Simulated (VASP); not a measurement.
# KCaF3 (Pm-3m) in VASP: notebook

KCaF3 is run at these levels: PBEsol; tasks: single point, relaxation of cell and atoms.

Everything below comes from runs of VASP 6.6.1. Logs are shortened: lines on timing, memory, paths and dates and some standing lists are left out, and cuts for length are marked.

## Step 1: The cell of the first run

Symmetry: Pm-3m, No. 221, cubic system. The conventional cell has a = 4.407 Å, b = 4.407 Å, c = 4.407 Å, α = 90.00°, β = 90.00°, γ = 90.00°. K (site symmetry m-3m) has 12 F at 3.12 Å and 8 Ca at 3.82 Å within 4.1 Å. Within 2.9 Å of Ca (site symmetry m-3m) lie 6 F at 2.20 Å. F (site symmetry 4/mmm) has 2 Ca at 2.20 Å within 2.9 Å.

## Step 2: Single point, PBEsol

File INCAR:

```
SYSTEM = KCaF3
  PREC = Accurate
  ENCUT = 600
  EDIFF = 1E-6
  ISMEAR = 0
  SIGMA = 0.01
  LREAL = .False.
  LASPH = .True.
  NELM = 120
  ALGO = Normal
  ISIF = 2
  LWAVE = .False.
  LCHARG = .False.
  GGA = PS
  NBANDS = 28
  GGA_COMPAT = .False.
```

File KPOINTS:

```
Automatic mesh
0
Gamma
  6 6 6
  0 0 0
```

File POSCAR:

```
KCaF3
1.0
    4.4074301934      0.0000000000      0.0000000000
    0.0000000000      4.4074301934      0.0000000000
    0.0000000000      0.0000000000      4.4074301934
K Ca F
1 1 3
Direct
    0.5000000000      0.5000000000      0.5000000000
    0.0000000000      0.0000000000      0.0000000000
    0.0000000000      0.5000000000      0.0000000000
    0.0000000000      0.0000000000      0.5000000000
    0.5000000000      0.0000000000      0.0000000000
```

Potentials or basis: VASP PAW PBE potentials, release 64 (K_sv, Ca_sv, F).

Launch:

```console
> cat potpaw_PBE.64/K_sv/POTCAR potpaw_PBE.64/Ca_sv/POTCAR potpaw_PBE.64/F/POTCAR > POTCAR
> mpirun -np 1 vasp_std > vasp.out
```

OUTCAR:

```text
SYSTEM = KCaF3
   PREC = Accurate
   ENCUT = 600
   EDIFF = 1E-6
   ISMEAR = 0
   LREAL = .False.
   LASPH = .True.
   NELM = 120
   ISIF = 2
   GGA = PS

 ion  position               nearest neighbor table
   1  0.500  0.500  0.500-
   2  0.000  0.000  0.000-   3 2.20   4 2.20   5 2.20   4 2.20   3 2.20   5 2.20
   3  0.000  0.500  0.000-   2 2.20   2 2.20
   4  0.000  0.000  0.500-   2 2.20   2 2.20
   5  0.500  0.000  0.000-   2 2.20   2 2.20

  LATTYP: Found a simple cubic cell.
 ALAT       =     4.4074301934

  Lattice vectors:

 A1 = (   4.4074301934,   0.0000000000,   0.0000000000)
 A2 = (   0.0000000000,   4.4074301934,   0.0000000000)
 A3 = (   0.0000000000,   0.0000000000,   4.4074301934)

Analysis of symmetry for initial positions (statically):
=====================================================================
 Subroutine PRICEL returns:
 Original cell was already a primitive cell.

 Routine SETGRP: Setting up the symmetry group for a
 simple cubic supercell.

 Subroutine GETGRP returns: Found 48 space group operations
 (whereof 48 operations were pure point group operations)
 out of a pool of 48 trial point group operations.

The static configuration has the point symmetry O_h .

Analysis of symmetry for dynamics (positions and initial velocities):
=====================================================================
 Subroutine PRICEL returns:
 Original cell was already a primitive cell.

 Routine SETGRP: Setting up the symmetry group for a
 simple cubic supercell.

 Subroutine GETGRP returns: Found 48 space group operations
 (whereof 48 operations were pure point group operations)
 out of a pool of 48 trial point group operations.

The dynamic configuration has the point symmetry O_h .

 Subroutine INISYM returns: Found 48 space group operations
 (whereof 48 operations are pure point group operations),
 and found     1 'primitive' translations

----------------------------------------------------------------------------------------

                                     Primitive cell

  volume of cell :      85.6163

  direct lattice vectors                    reciprocal lattice vectors
     4.407430193  0.000000000  0.000000000     0.226889583  0.000000000  0.000000000
     0.000000000  4.407430193  0.000000000     0.000000000  0.226889583  0.000000000
[... 86 lines left out ...]
   EDIFF  = 0.1E-05   stopping-criterion for ELM
   LREAL  =      F    real-space projection
   EDIFFG = 0.1E-04   stopping-criterion for IOM
   NSW    =      0    number of steps for IOM
   IBRION =     -1    ionic relax: 0-MD 1-quasi-New 2-CG
   NFREE  =      0    steps in history (QN), initial steepest desc. (CG)
   ISIF   =      2    stress and relaxation
   ISYM   =      2    0-nonsym 1-usesym 2-fastsym
   POTIM  = 0.5000    time-step for ionic-motion
   TEBEG  =    0.0;   TEEND  =   0.0 temperature during run
   PSTRESS=    0.0 pullay stress
   NELECT =      40.0000    total number of electrons
   NUPDOWN=      -1.0000    fix difference up-down
   EMIN   =  10.00;   EMAX   =-10.00  energy-range for DOS
   EFERMI =   0.00;   METHOD = LEGACY
   ISMEAR =     0;   SIGMA  =   0.01  broadening in eV -4-tet -1-fermi 0-gaus
   EFERMI_NEDOS =   21; number of points for ismear=-14 and -15
   IALGO  =     38    algorithm
   IMIX   =      4    mixing-type and parameters
     AMIX     =   0.40;   BMIX     =  1.00
     AMIX_MAG =   1.60;   BMIX_MAG =  1.00
  volume/ion in A,a.u.               =      17.12       115.55
  Fermi-wavevector in a.u.,A,eV,Ry     =   1.270309  2.400536 21.955518  1.613685
  Thomas-Fermi vector in A             =   2.403303
   LORBIT       =      0    0 simple, 1 ext, 2 COOP (PROOUT), +10 PAW based schemes
   GGA     = PS    functional components
   LHFCALC =     F    Hartree Fock is set to
   AEXX    =    0.0000 exact exchange contribution
   IVDW    =     0    specifies the selected vdW correction
   LEPSILON=     F    determine dielectric tensor
   LRPA    =     F    only Hartree local field effects (RPA)
 non-spin polarized calculation
 Gauss-broadening in eV      SIGMA  =   0.01
  energy-cutoff  :      600.00
  volume of cell :       85.62
 maximum number of plane-waves:      2897
 NGX is ok and might be reduce to    36
   NGX = 17   NGY = 17   NGZ = 17

 number of electron      39.9999963 magnetization

 Free energy of the ion-electron system (eV)
  ---------------------------------------------------
  ext. energy  EPLUGINS =         0.00000000
  ---------------------------------------------------
  free energy    TOTEN  =       -26.29252693 eV

  energy without entropy =      -26.29252693  energy(sigma->0) =      -26.29252693

 E-fermi :  -2.3693     XC(G=0):  -8.8698

 val. band max:       -2.5246483086   @ k =   0.5000   0.5000   0.5000
 cond. band min:       3.7158596392   @ k =   0.0000   0.0000   0.0000
 fundamental gap:      6.2405079477
 Fermi energy:        -2.3692755656

 k-point     1 :       0.0000    0.0000    0.0000
  band No.  band energies     occupation
      1     -37.5254      2.00000
      2     -28.9246      2.00000
      3     -21.6519      2.00000
      4     -21.5392      2.00000
      5     -21.5392      2.00000
      6     -18.8067      2.00000
[... 609 lines left out ...]
     27       8.7393      0.00000
     28      10.0311      0.00000

------------------------ aborting loop because EDIFF is reached ----------------------------------------

  FORCE on cell =-STRESS in cart. coord.  units (eV):
  Direction    XX          YY          ZZ          XY          YZ          ZX
  --------------------------------------------------------------------------------------
  -------------------------------------------------------------------------------------
  Total        0.0739001      0.0739001      0.0739001      0.0000000      0.0000000     -0.0000000
  in kB        1.3829266      1.3829266      1.3829266      0.0000000      0.0000000     -0.0000000
  external PRESSURE =       1.3829266 kB  Pullay stress =       0.0000000 kB

 VOLUME and BASIS-vectors are now :
 -----------------------------------------------------------------------------
  energy-cutoff  :      600.00
  volume of cell :       85.62
      direct lattice vectors                 reciprocal lattice vectors
     4.407430193  0.000000000  0.000000000     0.226889583  0.000000000  0.000000000
     0.000000000  4.407430193  0.000000000     0.000000000  0.226889583  0.000000000
     0.000000000  0.000000000  4.407430193     0.000000000  0.000000000  0.226889583

 POSITION                                       TOTAL-FORCE (eV/Angst)
 -----------------------------------------------------------------------------------
      2.20372      2.20372      2.20372         0.000000      0.000000      0.000000
      0.00000      0.00000      0.00000         0.000000      0.000000      0.000000
      0.00000      2.20372      0.00000         0.000000      0.000000      0.000000
      0.00000      0.00000      2.20372         0.000000      0.000000      0.000000
      2.20372      0.00000      0.00000         0.000000      0.000000      0.000000
 -----------------------------------------------------------------------------------
    total drift:                                0.000000      0.000000     -0.000000

  FREE ENERGIE OF THE ION-ELECTRON SYSTEM (eV)
  ---------------------------------------------------
  free  energy   TOTEN  =       -26.2925269326 eV

  energy  without entropy=      -26.2925269326  energy(sigma->0) =      -26.29252693
```

OSZICAR:

```text
N       E                     dE             d eps       ncg     rms          rms(c)
DAV:   1     0.402464291140E+03    0.40246E+03   -0.23266E+04  1120   0.157E+03
DAV:   2    -0.257208346131E+01   -0.40504E+03   -0.39568E+03  1356   0.412E+02
DAV:   3    -0.270020534681E+02   -0.24430E+02   -0.24339E+02  1420   0.104E+02
DAV:   4    -0.288010447297E+02   -0.17990E+01   -0.17963E+01  2052   0.166E+01
DAV:   5    -0.288095800742E+02   -0.85353E-02   -0.85351E-02  1424   0.145E+00    0.923E+00
DAV:   6    -0.264974474073E+02    0.23121E+01   -0.91458E+00  1268   0.174E+01    0.395E+00
DAV:   7    -0.263710402423E+02    0.12641E+00   -0.44681E-01  1708   0.464E+00    0.232E+00
DAV:   8    -0.262922109840E+02    0.78829E-01   -0.19306E-01  1460   0.371E+00    0.459E-01
DAV:   9    -0.262923095755E+02   -0.98592E-04   -0.41520E-02  1728   0.132E+00    0.248E-01
DAV:  10    -0.262924214812E+02   -0.11191E-03   -0.45501E-03  1496   0.436E-01    0.116E-01
DAV:  11    -0.262924959037E+02   -0.74422E-04   -0.31126E-04  1640   0.143E-01    0.368E-02
DAV:  12    -0.262925267761E+02   -0.30872E-04   -0.52991E-05  1516   0.495E-02    0.787E-03
DAV:  13    -0.262925278189E+02   -0.10428E-05   -0.26650E-06  1392   0.116E-02    0.572E-03
DAV:  14    -0.262925269326E+02    0.88629E-06   -0.30135E-06  1248   0.104E-02
   1 F= -.26292527E+02 E0= -.26292527E+02  d E =-.112858-108
```

stdout:

```text
POSCAR found type information on POSCAR K CaF
 POSCAR found :  3 types and       5 ions
 scaLAPACK will be used
 -----------------------------------------------------------------------------
|                                                                             |
|                                                                             |
|     You enforced a specific xc type in the INCAR file but a different       |
|     I HOPE YOU KNOW WHAT YOU ARE DOING!                                     |
|                                                                             |
 -----------------------------------------------------------------------------

 LDA part: xc-table for (Slater+PW92), standard interpolation
 POSCAR, INCAR and KPOINTS ok, starting setup
 FFT: planning ... GRIDC
 FFT: planning ... GRID_SOFT
 FFT: planning ... GRID
 WAVECAR not read
 entering main loop
```

It took 25 s on 1 thread of Intel Xeon 6975P-C (Granite Rapids), shared host; peak memory 0.23 GiB.

What came out:

```
Free energy            : -26.2925 eV
Pressure               : 0.1 GPa
Band gap on the k mesh : 6.24 eV (least direct gap 6.38 eV)
```

Levels at points of the mesh, in eV from the valence-band top:
| k point | band 18 | band 19 | band 20 | band 21 | band 22 | band 23 |
| --- | --- | --- | --- | --- | --- | --- |
| (0.00, 0.00, 0.00) | -0.14 | -0.14 | -0.14 | 6.24 | 8.98 | 8.98 |
| (0.50, 0.00, 0.00) | -0.55 | -0.21 | -0.21 | 8.36 | 9.02 | 9.38 |
| (0.50, 0.50, 0.00) | -0.60 | -0.42 | -0.01 | 9.37 | 9.63 | 9.63 |
| (0.50, 0.50, 0.50) | 0.00 | 0.00 | 0.00 | 9.82 | 9.82 | 9.82 |

Caveat: the PAW data sets were made with another functional, which shifts forces and pressure a little.

## Step 3: Relaxation of cell and atoms, PBEsol

This run uses another cell than the first one, of 18.00 Å³/atom.

File INCAR:

```
SYSTEM = KCaF3
PREC = Accurate
ENCUT = 600
EDIFF = 1E-7
ISMEAR = 0
SIGMA = 0.01
LREAL = .FALSE.
LASPH = .TRUE.
NELM = 120
ALGO = Normal
ISIF = 3
LWAVE = .FALSE.
LCHARG = .FALSE.
GGA = PS
IBRION = 2
NSW = 80
EDIFFG = -0.01
GGA_COMPAT = .FALSE.
NELMIN = 4
```

File KPOINTS:

```
Automatic mesh
0
G
  6 6 6
  0 0 0
```

POSCAR, as its differences from that of step 2:

```diff
@@ -2,5 +2,5 @@
 1.0
-    4.4074301934      0.0000000000      0.0000000000
-    0.0000000000      4.4074301934      0.0000000000
-    0.0000000000      0.0000000000      4.4074301934
+    4.4817260000      0.0000000000      0.0000000000
+    0.0000000000      4.4817260000      0.0000000000
+    0.0000000000      0.0000000000      4.4817260000
 K Ca F
```

Potentials or basis: VASP PAW PBE potentials, release 64 (K_sv, Ca_sv, F).

Launch:

```console
> cat potpaw_PBE.64/K_sv/POTCAR potpaw_PBE.64/Ca_sv/POTCAR potpaw_PBE.64/F/POTCAR > POTCAR
> mpirun -np 1 vasp_std > vasp.out
```

Wall time 62 s (1 thread of Intel Xeon 6975P-C (Granite Rapids), shared host); peak memory 0.24 GiB.

It converged, with:

```
Free energy                           : -26.3008 eV
Relaxed volume                        : 17.16 Å³/atom
Relaxed cell                          : a = 4.411 Å, b = 4.411 Å, c = 4.411 Å, α = 90.00°, β = 90.00°, γ = 90.00°
Space group after relaxing (to 0.1 Å) : Pm-3m (No. 221)
Energy gained by relaxing             : 6.3 meV/atom
Ionic steps                           : 3
Pressure after relaxing               : 0.0 GPa
Band gap on the k mesh                : 6.23 eV (least direct gap 6.38 eV)
```

The path:
```csv
step,energy change (eV),largest force (eV/Å),pressure (GPa),volume (Å³)
1,0.0000,0.0000,-2.27,90.02
2,-0.0296,0.0000,-0.56,86.74
3,-0.0313,0.0000,-0.01,85.82
```

Final structure:
```
K Ca F
1.0
     4.41087    0.00000    0.00000
     0.00000    4.41087    0.00000
     0.00000    0.00000    4.41087
K Ca F
1 1 3
Direct
  0.50000 0.50000 0.50000
  0.00000 0.00000 0.00000
  0.00000 0.50000 0.00000
  0.00000 0.00000 0.50000
  0.50000 0.00000 0.00000
```

Levels at points of the mesh, in eV from the valence-band top:
```
           k point  band 18  band 19  band 20  band 21  band 22  band 23
(0.00, 0.00, 0.00)    -0.14    -0.14    -0.14     6.23     8.97     8.97
(0.50, 0.00, 0.00)    -0.55    -0.22    -0.22     8.35     9.00     9.38
(0.50, 0.50, 0.00)    -0.60    -0.42    -0.01     9.36     9.62     9.62
(0.50, 0.50, 0.50)     0.00     0.00     0.00     9.81     9.81     9.81
```

Caveat: the PAW data sets were made with another functional, which shifts forces and pressure a little. A k mesh can miss the band edges.

## Step 4: Relaxation of cell and atoms, PBEsol, target pressure 2 GPa, at which the enthalpy is minimised

This run uses another cell than the first one, of 18.00 Å³/atom.

File INCAR:

```
PREC = Accurate
ENCUT = 600
EDIFF = 1E-7
ISMEAR = 0
SIGMA = 0.01
LREAL = F
LASPH = T
NELM = 120
ALGO = Normal
ISIF = 3
LWAVE = F
LCHARG = F
GGA = PS
IBRION = 2
NSW = 80
EDIFFG = -0.01
PSTRESS = 20.0
GGA_COMPAT = F
NELMIN = 4
```

File KPOINTS:

```
regular mesh
0
Gamma
  6 6 6
```

POSCAR is that of step 3.

Launch:

```console
> cat potpaw_PBE.64/K_sv/POTCAR potpaw_PBE.64/Ca_sv/POTCAR potpaw_PBE.64/F/POTCAR > POTCAR
> mpirun -np 1 vasp_std > vasp.out
```

It took 57 s on 1 thread of Intel Xeon 6975P-C (Granite Rapids), shared host; peak memory 0.24 GiB.

Results (log left out):

* Free energy: -26.2835 eV
* Relaxed volume: 16.58 Å³/atom
* Relaxed cell: a = 4.360 Å, b = 4.360 Å, c = 4.360 Å, α = 90.00°, β = 90.00°, γ = 90.00°
* Space group after relaxing (to 0.1 Å): Pm-3m (No. 221)
* Energy change on relaxing (the run minimises the enthalpy): -2.8 meV/atom
* Ionic steps: 3
* Pressure after relaxing: 2.0 GPa
* Band gap on the k mesh: 6.39 eV (least direct gap 6.51 eV)

The path:
| step | energy change (eV) | largest force (eV/Å) | pressure (GPa) | volume (Å³) |
| --- | --- | --- | --- | --- |
| 1 | 0.0000 | 0.0000 | -2.27 | 90.02 |
| 2 | -0.0242 | 0.0000 | 1.23 | 83.92 |
| 3 | -0.0139 | 0.0000 | 1.98 | 82.88 |

Final structure:
```
CELL_PARAMETERS angstrom
4.36005 0.00000 0.00000
0.00000 4.36005 0.00000
0.00000 0.00000 4.36005
ATOMIC_POSITIONS crystal
K 0.50000 0.50000 0.50000
Ca 0.00000 0.00000 0.00000
F 0.00000 0.50000 0.00000
F 0.00000 0.00000 0.50000
F 0.50000 0.00000 0.00000
```

Levels at points of the mesh, in eV from the valence-band top:
```tsv
k point	band 17	band 18	band 19	band 20	band 21	band 22	band 23	band 24
(0.00, 0.00, 0.00)	-0.43	-0.12	-0.12	-0.12	6.39	9.08	9.08	9.08
(0.50, 0.00, 0.00)	-0.71	-0.58	-0.19	-0.19	8.53	9.24	9.52	10.05
(0.50, 0.50, 0.00)	-0.63	-0.63	-0.37	-0.01	9.56	9.78	9.78	9.79
(0.50, 0.50, 0.50)	-1.42	0.00	0.00	0.00	9.93	9.93	9.93	10.52
```

Caveat: the cell is relaxed towards a set pressure, so the run minimises the enthalpy, not the energy; the PAW data sets were made with another functional, which shifts forces and pressure a little.

## Step 5: Overview

```tsv
task	cell	gap on the mesh (eV)	pressure (GPa)
single point	a = 4.407 Å, 5 atoms	6.24	0.1
relaxation of cell and atoms	relaxed from a = 4.482 Å, 5 atoms	6.23	0.0
relaxation of cell and atoms	relaxed to 2 GPa from a = 4.482 Å, 5 atoms	6.39	2.0
```

Alike in all rows: level PBEsol; potentials or basis VASP PAW PBE potentials, release 64 (K_sv, Ca_sv, F); no spin polarisation; k mesh 6 × 6 × 6; cutoff (eV) 600; smearing gaussian 0.01 eV.

Caveats: the PAW data sets were made with another functional, which shifts forces and pressure a little; the cell is relaxed towards a set pressure, so the run minimises the enthalpy, not the energy (at least some runs).

Total energies depend on the potentials used, so only differences within one code and one set of settings carry meaning.
